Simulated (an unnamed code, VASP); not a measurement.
# Cross-check of SrZrO3 between VASP and the unnamed code, part 2 of 2

One calculation is typed for both programs; each brings its own data sets. How far apart do they land? The cell is taken from a series of runs on this material, whose earlier steps may have relaxed, scaled, displaced or heated it; both programs get it as it stands.

VASP 6.6.1 and the unnamed code.

So far. Step 2 (VASP: single point, PBE0): The run ends at a pressure of -6.22 GPa, with forces up to 0.25 eV/Å.

### 3. The unnamed code: single point, PBE0

Level of this step: the unnamed code beside VASP: Kohn-Sham DFT, plane waves, PBE0 (unnamed code).

The unnamed code runs on its PAW soft_1 files.

The same cell, functional and mesh now go to the unnamed code, which takes its cutoff from its data sets.

Contents of input.yaml:

```yaml
crystal:
  lattice:
    - [4.176861, 0.0, 0.0]
    - [0.0, 4.176861, 0.0]
    - [0.0, 0.0, 4.274988]
  atoms:
    - { symbol: Sr, position: [0.5, 0.5, 0.558984] }
    - { symbol: Zr, position: [0.0, 0.0, 0.004599] }
    - { symbol: O, position: [0.0, 0.0, 0.479002] }
    - { symbol: O, position: [0.5, 0.0, 0.950708] }
    - { symbol: O, position: [0.0, 0.5, 0.950708] }
kpoints:
  mp_grid: { grid: [4, 4, 4] }
  band_path:
    path:
      - [0.0, 0.0, 0.0]
      - [0.0, 0.5, 0.0]
      - [0.5, 0.5, 0.0]
      - [0.0, 0.0, 0.5]
      - [0.0, 0.5, 0.5]
      - [0.5, 0.5, 0.5]
    npoints: 1
hamiltonian:
  xc: pbe0
  pseudopotentials: { kind: paw, paw: { folder: soft_1 } }
scf:
  occupations: { method: fixed }
  n_extra_bands: 5
output:
  eigenvalues: true
```

On the command line:

```bash
> dft run input.yaml --threads 3 --pin off --max-ram 92160MiB --backend cuda --events-out ev --progress --plain --runs-dir out --devices 1 --max-vram 13GiB
```

Numbers of over 12 decimals in the logs are rounded to 6 here.

What it wrote:

```text
scf.n_extra_bands = 5 over 20 filled bands (N_el = 40.0): the run solves 25 bands
GPUs: using 1 of 1 available (devices: 1).
Engine: dft, x86_64-unknown-linux-gnu
Pseudopotentials: kind: paw
Pseudopotential: Sr, paw, valence charge 10, recommended cutoff 420 eV (normal), soft_1/Sr.paw
Pseudopotential: Zr, paw, valence charge 12, recommended cutoff 420 eV (normal), soft_1/Zr.paw
Pseudopotential: O, paw, valence charge 6, recommended cutoff 420 eV (normal), soft_1/O.paw
Functional definition: PBE0
  parameter a = 0.25
  parameter kappa = 0.804
  parameter beta = 0.066725
  exchange = (1 - a)*pbe_x(kappa = kappa, mu = beta*pi^2/3) + a*exact_x
  correlation = pbe_c(beta = beta)
davidson cushion auto → on  (no smearing: the cushion is to keep the highest requested band from converging to the state above it; pin scf.eigensolver.cushion to override)
device memory: the entry about to start is reckoned to put 0.7 GiB on a device that reports 30.3 GiB free (of which the cap on the GPU budget leaves the run 13.0 GiB)
GPU FFT provider: cuFFT
GPU libraries: cuBLAS 13.8.2, cuFFT 12.4.0, cuSOLVER 12.3.4
Crystal: 5 atoms, lattice volume = 74.582 Å³
Basis set: ecut = 420 eV, 1407 PW (Γ)
Bands: 25, of which v1, the nominal top of the filled ones, is band 20 counted from 1 (19 counted from 0)
Symmetry: 8 space group operations
Space group: P4mm (ITA 99), of the structure as read, at distance tolerance 4.2e-5 Å
k-points: 18 of 64 (time reversal used)
Non-local potential: Sr, projectors of the file, l = 0: 3, l = 1: 2, l = 2: 2
Non-local potential: Zr, projectors of the file, l = 0: 3, l = 1: 2, l = 2: 2, l = 3: 1
Non-local potential: O, projectors of the file, l = 0: 2, l = 1: 2, l = 2: 1
PAW form: soft (Blöchl's): semilocal exchange-correlation on the pseudo side does not see the compensation charge
PAW frozen core: Sr, regenerated for the run's functional, and the local potential with it (the file was generated under x = pbe(κ = 0.804, μ = 0.219515), c = pbe(β = 0.066725))
PAW frozen core: Zr, regenerated for the run's functional, and the local potential with it (the file was generated under x = pbe(κ = 0.804, μ = 0.219515), c = pbe(β = 0.066725))
PAW frozen core: O, regenerated for the run's functional, and the local potential with it (the file was generated under x = pbe(κ = 0.804, μ = 0.219515), c = pbe(β = 0.066725))
PAW one-centre angular grid: Sr, 110 points (default); XC on 64 Gauss nodes
PAW one-centre angular grid: Zr, 590 points (default); XC on 64 Gauss nodes
PAW one-centre angular grid: O, 110 points (default); XC on 64 Gauss nodes
Initial density: superposition of atomic densities (chi_scale 0.1, normalization cell, long waves kept (reshape's long-wave potential 0.00 eV rms))
Initial wavefunctions: pseudopotential atomic-orbital guess
GPU buffer pool allocated for 27000 grid points (all kernels)
GPU transforms: local potential and band sums: pruned to the plane-wave sphere, on 27×27×30
Functional: x = pbe(κ = 0.804, μ = 0.219515), c = pbe(β = 0.066725), warm-up for x = 0.75 pbe(κ = 0.804, μ = 0.219515) + 0.25 exact, c = pbe(β = 0.066725)
SCF iter   1: F=—  HF=-9439.201869 eV  |F-HF|=—  |Δ(HF+E_count)|=         —  Δρ=4.74e-2  dr2=1.31e0  ethr=1.00e-1  ⟨swp⟩=6.2  Hψ=1422  notcnv=0
preconditioner: auto → none  [insulator: Δε(μ)=2.869 eV  Ē_g=13.061 eV  n_scr=18 (ndim 8)  ℏωp=23.6 eV  f_vac=0.000]
SCF iter   2: F=—  HF=-9439.183131 eV  |F-HF|=—  |Δ(HF+E_count)|=   1.87e-2  Δρ=2.18e-2  dr2=3.29e-1  ethr=3.29e-3  ⟨swp⟩=5.2  Hψ=1349  notcnv=0  defer=3
SCF iter   3: F=—  HF=-9439.268000 eV  |F-HF|=—  |Δ(HF+E_count)|=   8.49e-2  Δρ=2.22e-2  dr2=2.68e-1  ethr=8.21e-4  ⟨swp⟩=4.2  Hψ=1325  notcnv=0  defer=2
iter 4 solved again at ethr=3.39e-5 eV; its pass at ethr=6.71e-4 eV (dr2=1.36e-2 eV) is discarded
SCF iter   4: F=—  HF=-9439.228519 eV  |F-HF|=—  |Δ(HF+E_count)|=   3.95e-2  Δρ=4.92e-3  dr2=1.37e-2  ethr=3.39e-5  ⟨swp⟩=3.7  Hψ=2181  notcnv=0  defer=5
SCF iter   5: F=—  HF=-9439.230518 eV  |F-HF|=—  |Δ(HF+E_count)|=   2.00e-3  Δρ=3.35e-3  dr2=7.97e-3  ethr=3.39e-5  ⟨swp⟩=4.1  Hψ=1288  notcnv=0  defer=1
SCF iter   6: F=-9439.229450 eV  HF=-9439.229536 eV  |F-HF|=8.56e-5  |Δ(HF+E_count)|=   9.83e-4  Δρ=5.27e-4  dr2=1.77e-4  ethr=1.99e-5  ⟨swp⟩=3.8  Hψ=1201  notcnv=0
SCF 1 stopped early in 6 iterations: F = -9439.229450 eV  dr2 = 1.77e-4
  greatest PAW one-centre occupation: 0.998 electrons in one spin orbital (limit 2), on the Zr atom at site 1 (counted from 0), in its partial waves of l = 0
device memory: the entry about to start is reckoned to put 1.4 GiB on a device that reports 30.2 GiB free (of which the cap on the GPU budget leaves the run 13.0 GiB)
GPU FFT provider: cuFFT
GPU libraries: cuBLAS 13.8.2, cuFFT 12.4.0, cuSOLVER 12.3.4
Initial density: handed on by an earlier stage of this run
Initial wavefunctions: those handed on with the density
GPU buffer pool allocated for 27000 grid points (all kernels)
GPU transforms: local potential and band sums: pruned to the plane-wave sphere, on 27×27×30
Functional: x = 0.75 pbe(κ = 0.804, μ = 0.219515) + 0.25 exact, c = pbe(β = 0.066725)
Exchange kernel: α = 0.2500, full range, Wigner–Seitz truncation, v(0) = 9715.3987 eV·Å³, q-mesh 4×4×4, nearest image of the exchange supercell L = 16.71 Å, pair-density grid 24×24×24, without the augmentation charges, whose exchange is taken in its separable form by FFT convolution over the k-point mesh (sized by the pseudopotential files, 30×30×30 at the most), smooth part of the exact exchange by density-matrix convolution in up to 2.52 GiB of GPU memory as planned if the GPU has room (build and FFT work areas not counted)
Frozen-core exchange: fock
SCF iter   1: F=—  HF=-9443.513491 eV  |F-HF|=—  |Δ(HF+E_count)|=         —  Δρ=1.03e-2  dr2=1.33e-1  ethr=4.41e-6  ⟨swp⟩=7.7  Hψ=2383  notcnv=0
preconditioner: auto → none  [insulator: Δε(μ)=5.921 eV  Ē_g=16.160 eV  n_scr=18 (ndim 8)  ℏωp=23.6 eV  f_vac=0.007]
SCF iter   2: F=—  HF=-9443.473538 eV  |F-HF|=—  |Δ(HF+E_count)|=   4.00e-2  Δρ=5.84e-3  dr2=2.09e-2  ethr=4.41e-6  ⟨swp⟩=5.1  Hψ=1921  notcnv=0
SCF iter   3: F=—  HF=-9443.495400 eV  |F-HF|=—  |Δ(HF+E_count)|=   2.19e-2  Δρ=2.78e-3  dr2=7.51e-3  ethr=4.41e-6  ⟨swp⟩=4.2  Hψ=1581  notcnv=0
SCF iter   4: F=—  HF=-9443.492921 eV  |F-HF|=—  |Δ(HF+E_count)|=   2.48e-3  Δρ=8.56e-4  dr2=5.59e-4  ethr=4.41e-6  ⟨swp⟩=3.9  Hψ=1336  notcnv=0
SCF iter   5: F=—  HF=-9443.494424 eV  |F-HF|=—  |Δ(HF+E_count)|=   1.50e-3  Δρ=9.62e-4  dr2=6.69e-4  ethr=7.76e-7  ⟨swp⟩=4.1  Hψ=1413  notcnv=0
SCF iter   6: F=—  HF=-9443.494251 eV  |F-HF|=—  |Δ(HF+E_count)|=   1.73e-4  Δρ=2.25e-4  dr2=3.21e-5  ethr=7.76e-7  ⟨swp⟩=4.0  Hψ=1384  notcnv=0
SCF iter   7: F=-9443.494242 eV  HF=-9443.494243 eV  |F-HF|=8.53e-7  |Δ(HF+E_count)|=   7.68e-6  Δρ=4.33e-5  dr2=2.18e-6  ethr=7.75e-8  ⟨swp⟩=3.2  Hψ=1165  notcnv=0
SCF 2 stopped early in 7 iterations: F = -9443.494242 eV  dr2 = 2.18e-6
  greatest PAW one-centre occupation: 0.999 electrons in one spin orbital (limit 2), on the Zr atom at site 1 (counted from 0), in its partial waves of l = 0
hybrid outer 1: dexx = +3.037e-2 eV, tail = 3.44e-5 eV
GPU FFT provider: cuFFT
GPU libraries: cuBLAS 13.8.2, cuFFT 12.4.0, cuSOLVER 12.3.4
GPU buffer pool allocated for 27000 grid points (all kernels)
GPU transforms: local potential and band sums: pruned to the plane-wave sphere, on 27×27×30
Exchange kernel: α = 0.2500, full range, Wigner–Seitz truncation, v(0) = 9715.3987 eV·Å³, q-mesh 4×4×4, nearest image of the exchange supercell L = 16.71 Å, pair-density grid 24×24×24, without the augmentation charges, whose exchange is taken in its separable form by FFT convolution over the k-point mesh (sized by the pseudopotential files, 30×30×30 at the most), smooth part of the exact exchange by density-matrix convolution in up to 2.52 GiB of GPU memory as planned if the GPU has room (build and FFT work areas not counted)
Frozen-core exchange: fock
SCF iter   1: F=—  HF=-9443.494181 eV  |F-HF|=—  |Δ(HF+E_count)|=         —  Δρ=7.99e-5  dr2=4.09e-6  ethr=4.30e-7  ⟨swp⟩=3.6  Hψ=1093  notcnv=0
preconditioner: auto → none  [insulator: Δε(μ)=5.596 eV  Ē_g=16.000 eV  n_scr=18 (ndim 8)  ℏωp=23.6 eV  f_vac=0.010]
iter 2 solved again at ethr=4.67e-10 eV; its pass at ethr=9.61e-9 eV (dr2=1.87e-7 eV) is discarded
SCF iter   2: F=—  HF=-9443.494180 eV  |F-HF|=—  |Δ(HF+E_count)|=   6.25e-7  Δρ=2.27e-5  dr2=2.68e-7  ethr=4.67e-10  ⟨swp⟩=3.1  Hψ=2370  notcnv=0
SCF iter   3: F=—  HF=-9443.494181 eV  |F-HF|=—  |Δ(HF+E_count)|=   6.54e-7  Δρ=1.55e-5  dr2=1.46e-7  ethr=4.67e-10  ⟨swp⟩=5.6  Hψ=1486  notcnv=0  defer=4
SCF iter   4: F=-9443.494181 eV  HF=-9443.494181 eV  |F-HF|=5.55e-9  |Δ(HF+E_count)|=   3.51e-8  Δρ=3.09e-6  dr2=8.54e-9  ethr=3.53e-10  ⟨swp⟩=3.7  Hψ=1198  notcnv=0
SCF 3 converged in 4 iterations: F = -9443.494181 eV  dr2 = 8.54e-9
hybrid outer 2: dexx = +8.627e-7 eV, tail = 2.66e-8 eV, Δε = 3.41e-3 eV (about 1.04e-4 eV left of the loop's levels)
the search or the solves at the SCF's close seem to have found levels that the self-consistency loop had missed (the run counts 1). By its estimate they hold under 1e-12 electrons; where the run keeps them, the occupations were computed again with them
device memory: the entry about to start is reckoned to put 0.4 GiB on a device that reports 30.2 GiB free (of which the cap on the GPU budget leaves the run 13.0 GiB)
NSCF: frozen V_eff on 6 k-points
hybrid SCF converged: 2 outer / 11 inner (+6 warm-up), last move |dexx| = 8.63e-7 eV, tail = 2.66e-8 eV
Stability not checked: this state was not tested for a lower state beside it, because the functional holds exact exchange (a hybrid, or Hartree-Fock), whose exchange loop this test does not read (fock_operator; see scf.lower_state_search)
Free energy (F): -9443.494181 eV
Frozen-core exchange: fock
Harris-Foulkes:  -9443.494181 eV  (|F-HF|=5.55e-9)
Internal energy: -9443.494181 eV  (E = F + TS)
E sigma→0 (E₀):  -9443.494181 eV
Fermi energy:    6.956323 eV
--- Per-component energies (eV) ---
  E_band       = -288.760703
  E_kinetic    = 1056.293503
  E_local      = -2364.564869  (includes V_loc(G=0)·N_el)
  E_nonlocal   = 455.738924
  E_hartree    = 768.210681
  E_xc         = -422.479781
  E_vxc        = -475.761387  (∫ρ·V_xc dr)
  E_exx        = -129.958771  (= α·E_x^exact, valence–valence)
  E_paw        = -6140.168643  (= ΣΔE_a)
  E_vpaw       = -236.972690  (= ΣTr[D̂ρ^β])
  E_aug_tail   = 0.002237  (compensation charges beyond the density's cutoff)
  E_ewald      = -2665.752204
  E_core_change = -0.815258  (= ΣΔE_core)
  E_smearing   = -0.000000  (= −TS)
  E_closure    = -0.000000  (closes the sum)
  Σ components = -9443.494181   (vs F -9443.494181, Δ=0.00e0)
--- Band table (eV; the first three rows and the last of 18) ---
  k-point 0: bands = [... 16 lower, 5.8817, 6.3643, 6.3643, 6.4925, 12.5524, 13.1298, 13.1298, 13.4324, ... 1 higher]
  k-point 1: bands = [... 16 lower, 5.4812, 5.4812, 6.4343, 6.4343, 12.7114, 14.0894, 14.0894, 14.5380, ... 1 higher]
  k-point 2: bands = [... 16 lower, 5.1988, 5.2290, 6.4519, 6.4519, 12.8945, 15.2059, 15.2059, 15.9581, ... 1 higher]
  k-point 17: bands = [... 16 lower, 3.6380, 6.8106, 6.9449, 6.9449, 15.5531, 15.5531, 15.7357, 15.8834, ... 1 higher]
```

The job ended after 27 s (1 × NVIDIA H100 80GB HBM3 (shared by up to 6 runs) with 3 threads of AMD EPYC 7R13 (Zen 3), shared host; peak memory 1.3 GiB).

### 4. Side by side

Known differences besides the potentials themselves: exact exchange at q = 0 is treated differently, which shows on coarse meshes; VASP keeps PBE cores, the unnamed code makes them for the functional; fixed occupations in the unnamed code, narrow Gaussian smearing in VASP; the cutoff is 420 eV in the unnamed code and 520 eV in VASP; VASP takes a coarser grid for exact exchange (PRECFOCK = Fast). Total energies have different zeros and are not compared.

Compared:

```tsv
quantity	unnamed code	VASP	difference
gap on the k mesh (eV)	5.596	5.592	+0.004
```

A gap on the mesh is an upper bound, since the band edges may lie between its points.

### 5. What came out

| Property | Result |
| --- | --- |
| difference in gap on the k mesh (single point, PBE0) | 0.0040 eV |

What this shows: The difference in gap on the k mesh is 0.0040 eV (single point, PBE0), within the 0.08 eV picked in this series as the mark of a large difference. How closely two codes agree says nothing of how well the functional describes the real material.

[Lines on the potential files, build, host, timing and source positions are cut from VASP's logs without a mark.]

[Logs are printed without paths, hosts, clocks, repeated set-up lines and the standing remarks that a program may print on its own settings, such as how far it seeks lower states.]

[Hosts, paths, dates, database ids (printed as entryN), source tags and the programs' standing remarks are cut or masked in the printed files.]

[VASP runs that did not converge can be left out without a line of their own.]
